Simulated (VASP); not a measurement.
A run of VASP 6.6.1 is set up as follows.

INCAR

```
SYSTEM = TaSe2
ALGO     = Normal         ! electronic algorithm
AMIX     = 0.2          
AMIX_MAG = 0.8          
BMIX     = 1E-4         
BMIX_MAG = 1E-4         
EDIFF    = 1E-7           ! SCF threshold, eV
EDIFFG   = -0.005         ! ionic threshold
ENCUT    = 600            ! plane-wave cutoff, eV
GGA      = PE             ! functional
IBRION   = 2              ! ionic algorithm
ISIF     = 3              ! what is computed and relaxed
ISMEAR   = 0              ! smearing method
ISPIN    = 2              ! spin polarisation
IVDW     = 12             ! dispersion correction
LASPH    = .True.         ! aspherical terms in the spheres
LATTICE_CONSTRAINTS= .TRUE. .TRUE. .FALSE.
LCHARG   = .False.        ! write CHGCAR
LMAXMIX  = 4              ! l up to which the mixer works
LORBIT   = 11             ! projections on sites
LREAL    = .False.        ! projectors in reciprocal space
LWAVE    = .False.        ! write WAVECAR
MAGMOM   = 0 0 1          ! initial moments
NELM     = 150            ! most SCF steps
NSW      = 90             ! ionic steps
PREC     = Accurate       ! precision mode
SIGMA    = 0.03           ! smearing width, eV
```

The input KPOINTS:

```
k-points
0
Gamma
  12 12 1
  0 0 0
```

File POSCAR:

```
TaSe2                                   
1.0
    3.4383077916     -0.0000000001      0.0000000000
   -1.7191538909      2.9776618929      0.0000000000
    0.0000000000      0.0000000000     21.3311946100
  Se              Ta            
     2     1
Direct
     0.3333333300000021    0.6666666599999971    0.4211642395721532
     0.3333333300000021    0.6666666599999971    0.5788357604278469
     0.6666666699999979    0.3333333400000029    0.5000000000000000
```

Potentials or basis: VASP PAW PBE potentials, release 64 (Se, Ta_pv).

Command:

```bash
$ cat potpaw_PBE.64/Se/POTCAR potpaw_PBE.64/Ta_pv/POTCAR > POTCAR
$ mpirun -np 1 vasp_std > vasp.out
```

(1) Predict the dispersion energy per atom.

(2) Predict the band gap on the k mesh.

Answers

(1) -0.315 eV.

(2) none (metal or under the smearing width).

Caveat: the relaxation stopped at its first step, so nothing moved.

Timing: the PBE+D3(BJ) cell relaxation behind this (3 atoms in its input) needed 3.8 min of wall time on one MPI rank of Intel Xeon Platinum 8488C (Sapphire Rapids). The host was shared, so the time is rough.
